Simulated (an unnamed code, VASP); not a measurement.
# Te2Pd (Merenskyite): VASP beside the unnamed code

Wanted: the spread between two codes on one cell, functional and k mesh. The cell is taken from a series of VASP runs on this material, whose earlier steps may have relaxed, scaled or displaced it; both programs get it as it stands.

Main program and level: unnamed code; plane waves, with VASP 6.6.1 beside it; zone-centre phonons at PBEsol.

**1. Starting point**

Symmetry: P-3m1, No. 164, trigonal system. Conventional cell: a = 4.036 Å, b = 4.036 Å, c = 5.087 Å, α = 90.00°, β = 90.00°, γ = 120.00°. Nearest to Te lie 3 Pd at 2.70 Å. Nearest to Pd lie 6 Te at 2.70 Å. Farther neighbours and most contacts between anions are not listed.

As a file:

```cif
data_structure
_symmetry_space_group_name_H-M 'P 1'
_symmetry_Int_Tables_number 1
_cell_length_a 4.0359
_cell_length_b 4.0359
_cell_length_c 5.0869
_cell_angle_alpha 90.000
_cell_angle_beta 90.000
_cell_angle_gamma 120.000
_cell_volume 71.75
loop_
_atom_site_label
_atom_site_type_symbol
_atom_site_fract_x
_atom_site_fract_y
_atom_site_fract_z
_atom_site_occupancy
Te1 Te 0.66667 0.33333 0.73335 1
Te2 Te 0.33333 0.66667 0.26665 1
Pd3 Pd 0.00000 0.00000 0.00000 1
```

**2. The unnamed code: zone-centre phonons, PBEsol**

The unnamed code runs on its default PAW (the set named soft_2) files.

Second derivatives magnify differences that forces hide, and they need a tight electronic threshold.

Input file input.yaml:

```yaml
crystal:
  lattice:
    - [4.0358525354, 0.0, 0.0]
    - [-2.0179262677, 3.4951508216, 0.0]
    - [0.0, 0.0, 5.0868681994]
  atoms:
    - { symbol: Te, position: [0.6666666667, 0.3333333333, 0.7333521134] }
    - { symbol: Te, position: [0.3333333333, 0.6666666667, 0.2666478866] }
    - { symbol: Pd, position: [0.0, 0.0, 0.0] }
hamiltonian:
  xc: pbesol
  pseudopotentials: { kind: paw }
kpoints:
  mp_grid: { grid: [10, 10, 8] }
scf:
  occupations: { method: methfessel_paxton, width: 0.15 }
phonons:
  method: dfpt
  qpoints: [[0, 0, 0]]
```

The run is started by

```bash
> dft run input.yaml --threads 4 --pin off --max-ram 9216MiB --backend cpu --events-out ev --progress --plain --runs-dir out
```

Numbers of over 12 decimals in the logs are rounded to 6 here.

The log of the run:

```text
Engine: dft, aarch64-unknown-linux-gnu
Pseudopotentials: kind: paw
Pseudopotential: Te, paw, valence charge 16, recommended cutoff 420 eV (normal), Te.paw
Pseudopotential: Pd, paw, valence charge 18, recommended cutoff 420 eV (normal), Pd.paw
Functional definition: PBEsol
  exchange = pbesol_x
  correlation = pbesol_c
Crystal: 3 atoms, lattice volume = 71.755 Å³
Basis set: ecut = 420 eV, 1397 PW (Γ), exchange–correlation on 54×54×72 points (8 copies of the dense FFT grid, shifted against one another)
Bands: 30, of which v1, the nominal top of the filled ones, is band 25 counted from 1 (24 counted from 0)
Symmetry: 12 space group operations
k-points: 227 of 800 (irreducible under 2 space group operations, time reversal used)
Non-local potential: Te, projectors of the file, l = 0: 2, l = 1: 2, l = 2: 2, l = 3: 2
Non-local potential: Pd, projectors of the file, l = 0: 2, l = 1: 2, l = 2: 2, l = 3: 1
PAW form: soft (Blöchl's): semilocal exchange-correlation on the pseudo side does not see the compensation charge
PAW frozen core: Te, regenerated for the run's functional, and the local potential with it (the file was generated under x = pbe(κ = 0.804, μ = 0.219515), c = pbe(β = 0.066725))
PAW frozen core: Pd, regenerated for the run's functional, and the local potential with it (the file was generated under x = pbe(κ = 0.804, μ = 0.219515), c = pbe(β = 0.066725))
PAW one-centre angular grid: Te, 590 points (default); XC on 64 Gauss nodes
PAW one-centre angular grid: Pd, 590 points (default); XC on 64 Gauss nodes
Initial density: superposition of atomic densities (neutral atoms: chi_scale 0, normalization atom), corrected by the library's trained network
Initial wavefunctions: pseudopotential atomic-orbital guess
Functional: x = pbesol(κ = 0.804, μ = 0.123457), c = pbesol(β = 0.046)
SCF iter   1: F=—  HF=-20710.783612 eV  |F-HF|=—  |Δ(HF+E_count)|=         —  Δρ=7.48e-3  dr2=5.14e-2  ethr=1.77e-3  ⟨swp⟩=5.9  Hψ=28781  notcnv=0
preconditioner: auto → LDOS  [metal: Δε(μ)=0.021 eV  Ē_g=8.825 eV  σ=0.150 eV  W_gap=0.12  n_scr=22 (ndim 8)  ℏωp=20.6 eV  f_vac=0.010  D(μ)=1.70/eV (n_scr^D=8)  β→1.0]
SCF iter   2: F=—  HF=-20710.778798 eV  |F-HF|=—  |Δ(HF+E_count)|=   4.81e-3  S|Δr|=    0.00e0  Δρ=4.16e-3  dr2=1.02e-2  ethr=1.03e-4  ⟨swp⟩=2.0  Hψ=14162  notcnv=0
preconditioner: auto → Kerker (q_TF=auto, 2.569 Å⁻¹)  [metal: Δε(μ)=0.017 eV  Ē_g=8.865 eV  σ=0.150 eV  W_gap=0.09  n_scr=22 (ndim 8)  ℏωp=20.6 eV  f_vac=0.006  D(μ)=1.70/eV (n_scr^D=8)  β→0.5]
SCF iter   3: F=—  HF=-20710.775491 eV  |F-HF|=—  |Δ(HF+E_count)|=   3.31e-3  S|Δr|=    0.00e0  Δρ=8.04e-4  dr2=7.77e-4  ethr=2.04e-5  ⟨swp⟩=2.8  Hψ=12592  notcnv=0
SCF iter   4: F=—  HF=-20710.775373 eV  |F-HF|=—  |Δ(HF+E_count)|=   1.18e-4  S|Δr|=    0.00e0  Δρ=1.96e-4  dr2=7.83e-5  ethr=1.55e-6  ⟨swp⟩=2.4  Hψ=10663  notcnv=0
SCF iter   5: F=—  HF=-20710.775369 eV  |F-HF|=—  |Δ(HF+E_count)|=   4.17e-6  S|Δr|=    0.00e0  Δρ=9.02e-5  dr2=1.07e-5  ethr=1.57e-7  ⟨swp⟩=2.1  Hψ=8197  notcnv=0
SCF iter   6: F=—  HF=-20710.775365 eV  |F-HF|=—  |Δ(HF+E_count)|=   4.01e-6  S|Δr|=    0.00e0  Δρ=2.79e-5  dr2=9.37e-7  ethr=2.13e-8  ⟨swp⟩=2.0  Hψ=8767  notcnv=0
SCF iter   7: F=—  HF=-20710.775364 eV  |F-HF|=—  |Δ(HF+E_count)|=   1.79e-7  S|Δr|=    0.00e0  Δρ=6.76e-6  dr2=5.74e-8  ethr=1.87e-9  ⟨swp⟩=2.0  Hψ=9228  notcnv=0
SCF iter   8: F=—  HF=-20710.775364 eV  |F-HF|=—  |Δ(HF+E_count)|=   3.87e-9  S|Δr|=    0.00e0  Δρ=2.76e-6  dr2=8.92e-9  ethr=1.15e-10  ⟨swp⟩=2.4  Hψ=11489  notcnv=0
SCF iter   9: F=—  HF=-20710.775364 eV  |F-HF|=—  |Δ(HF+E_count)|=  4.87e-10  S|Δr|=    0.00e0  Δρ=1.06e-6  dr2=1.17e-9  ethr=1.78e-11  ⟨swp⟩=2.0  Hψ=10923  notcnv=0
SCF iter  10: F=—  HF=-20710.775364 eV  |F-HF|=—  |Δ(HF+E_count)|=  1.06e-10  S|Δr|=    0.00e0  Δρ=2.31e-7  dr2=3.88e-11  ethr=2.34e-12  ⟨swp⟩=2.0  Hψ=11492  notcnv=0
SCF iter  11: F=-20710.775364 eV  HF=-20710.775364 eV  |F-HF|=0.00e0  |Δ(HF+E_count)|=  7.28e-12  S|Δr|=    0.00e0  Δρ=6.71e-8  dr2=3.57e-12  ethr=1.00e-12  ⟨swp⟩=7.9  Hψ=30549  notcnv=0
SCF 1 converged in 11 iterations: F = -20710.775364 eV  dr2 = 3.57e-12
  greatest PAW one-centre occupation: 0.999 electrons in one spin orbital (limit 2), on the Pd atom at site 2 (counted from 0), in its partial waves of l = 0
DFPT response loops at Γ: preconditioner auto → Kerker (q_TF=auto, 2.569 Å⁻¹) (partly filled bands, converged f_vac=0.006); β = 1.00, the filter's whole step (`scf.mixing.beta` (0.50) is not read by the response loops under this deck's `scf.mixing.preconditioner`; to damp them name `kerker` or `kerker_dos`, under which they read `scf.mixing.beta`, and type it under 1.00, their step now; both keys bind the ground state too); Broyden in place of MSR1
SCF converged after 11 iterations
Stability not checked: this state was not tested for a lower state beside it, because cold or Methfessel-Paxton smearing, or corrected tetrahedra, fill the levels in a way that the test cannot read (fill_not_monotonic; see scf.lower_state_search)
Free energy (F): -20710.775364 eV
Harris-Foulkes:  -20710.775364 eV  (|F-HF|=0.00e0)
Internal energy: -20710.773544 eV  (E = F + TS)
E sigma→0 (E₀):  -20710.774909 eV
Entropy (-TS):   -0.001821 eV (-0.607 meV/atom)
Fermi energy:    13.030721 eV
--- Per-component energies (eV) ---
  E_band       = -676.049849
  E_kinetic    = 877.232217
  E_local      = -4669.044786  (includes V_loc(G=0)·N_el)
  E_nonlocal   = -396.987874
  E_hartree    = 2512.402213
  E_xc         = -415.925590
  E_vxc        = -421.539418  (∫ρ·V_xc dr)
  E_paw        = -12854.531711  (= ΣΔE_a)
  E_vpaw       = -1090.514152  (= ΣTr[D̂ρ^β])
  E_aug_tail   = -0.000195  (compensation charges beyond the density's cutoff)
  E_ewald      = -5764.969972
  E_core_change = 1.052154  (= ΣΔE_core)
  E_smearing   = -0.001821  (= −TS)
  E_closure    = 0.000000  (closes the sum)
  Σ components = -20710.775364   (vs F -20710.775364, Δ=0.00e0)
--- Band table (eV; the first three rows and the last of 227) ---
  k-point 0: bands = [... 21 lower, 10.7043, 12.9945, 12.9945, 13.6888, 13.6888, 14.9906, 16.0137, 18.2197, ... 1 higher]
  k-point 1: bands = [... 21 lower, 10.7233, 12.7651, 12.7651, 13.9639, 13.9639, 14.5963, 16.1368, 18.4953, ... 1 higher]
  k-point 2: bands = [... 21 lower, 10.7891, 12.4280, 12.4280, 13.7041, 14.4283, 14.4283, 16.5698, 18.9729, ... 1 higher]
  k-point 226: bands = [... 21 lower, 9.9424, 10.2986, 10.8907, 11.7652, 13.4749, 14.0877, 17.5759, 18.5271, ... 1 higher]
--- Phonons (Γ-DFPT): 4 representative perturbations + reference, on 227 of 800 k-points (Σ response iterations 12) ---
  k mesh reduced under 2 symmetry operations, with k and −k counted as one. Each operation leaves every solved perturbation unchanged. A smaller set is not used because it would not reduce the number of displacements times k-points to solve
  ASR residual: 1.562e-4 → 0.000e0 eV/Å²; symmetrization residual: 4.387e-5 eV/Å²
  ASR residual per site (eV/Å²): 1.56e-4 1.56e-4 5.99e-5
  Γ frequencies (cm⁻¹): 0.00 0.00 0.00 66.39 66.39 134.52 172.47 185.10 185.10
  non-analytic LO–TO correction: not included (Born effective charges unavailable; polar crystals: no LO–TO splitting at Γ)
--- Phonons (arbitrary-q DFPT): 1 explicit q-point ---
  q = [0, 0, 0] (of the zone-centre solve; hermiticity 8.31e-6, symmetrization 2.32e-6): 0.00 0.00 0.00 66.39 66.39 134.52 172.47 185.10 185.10
  sum rule: each row above includes the acoustic sum rule's correction from the zone centre's row sums; it moved no ω² by more than (0.58 cm⁻¹)²
```

It took 68 s on 4 threads of Arm Neoverse V1, shared host; peak memory 1.7 GiB; 4.3 min of CPU time.

(Part 1 of 2 ends here.)

[Lines on the potential files, build, host, timing and source positions are cut from VASP's logs without a mark.]

[Logs are printed without paths, hosts, clocks, repeated set-up lines and the standing remarks that a program may print on its own settings, such as how far it seeks lower states.]

[Hosts, paths, dates, database ids (printed as entryN), source tags and the programs' standing remarks are cut or masked in the printed files.]
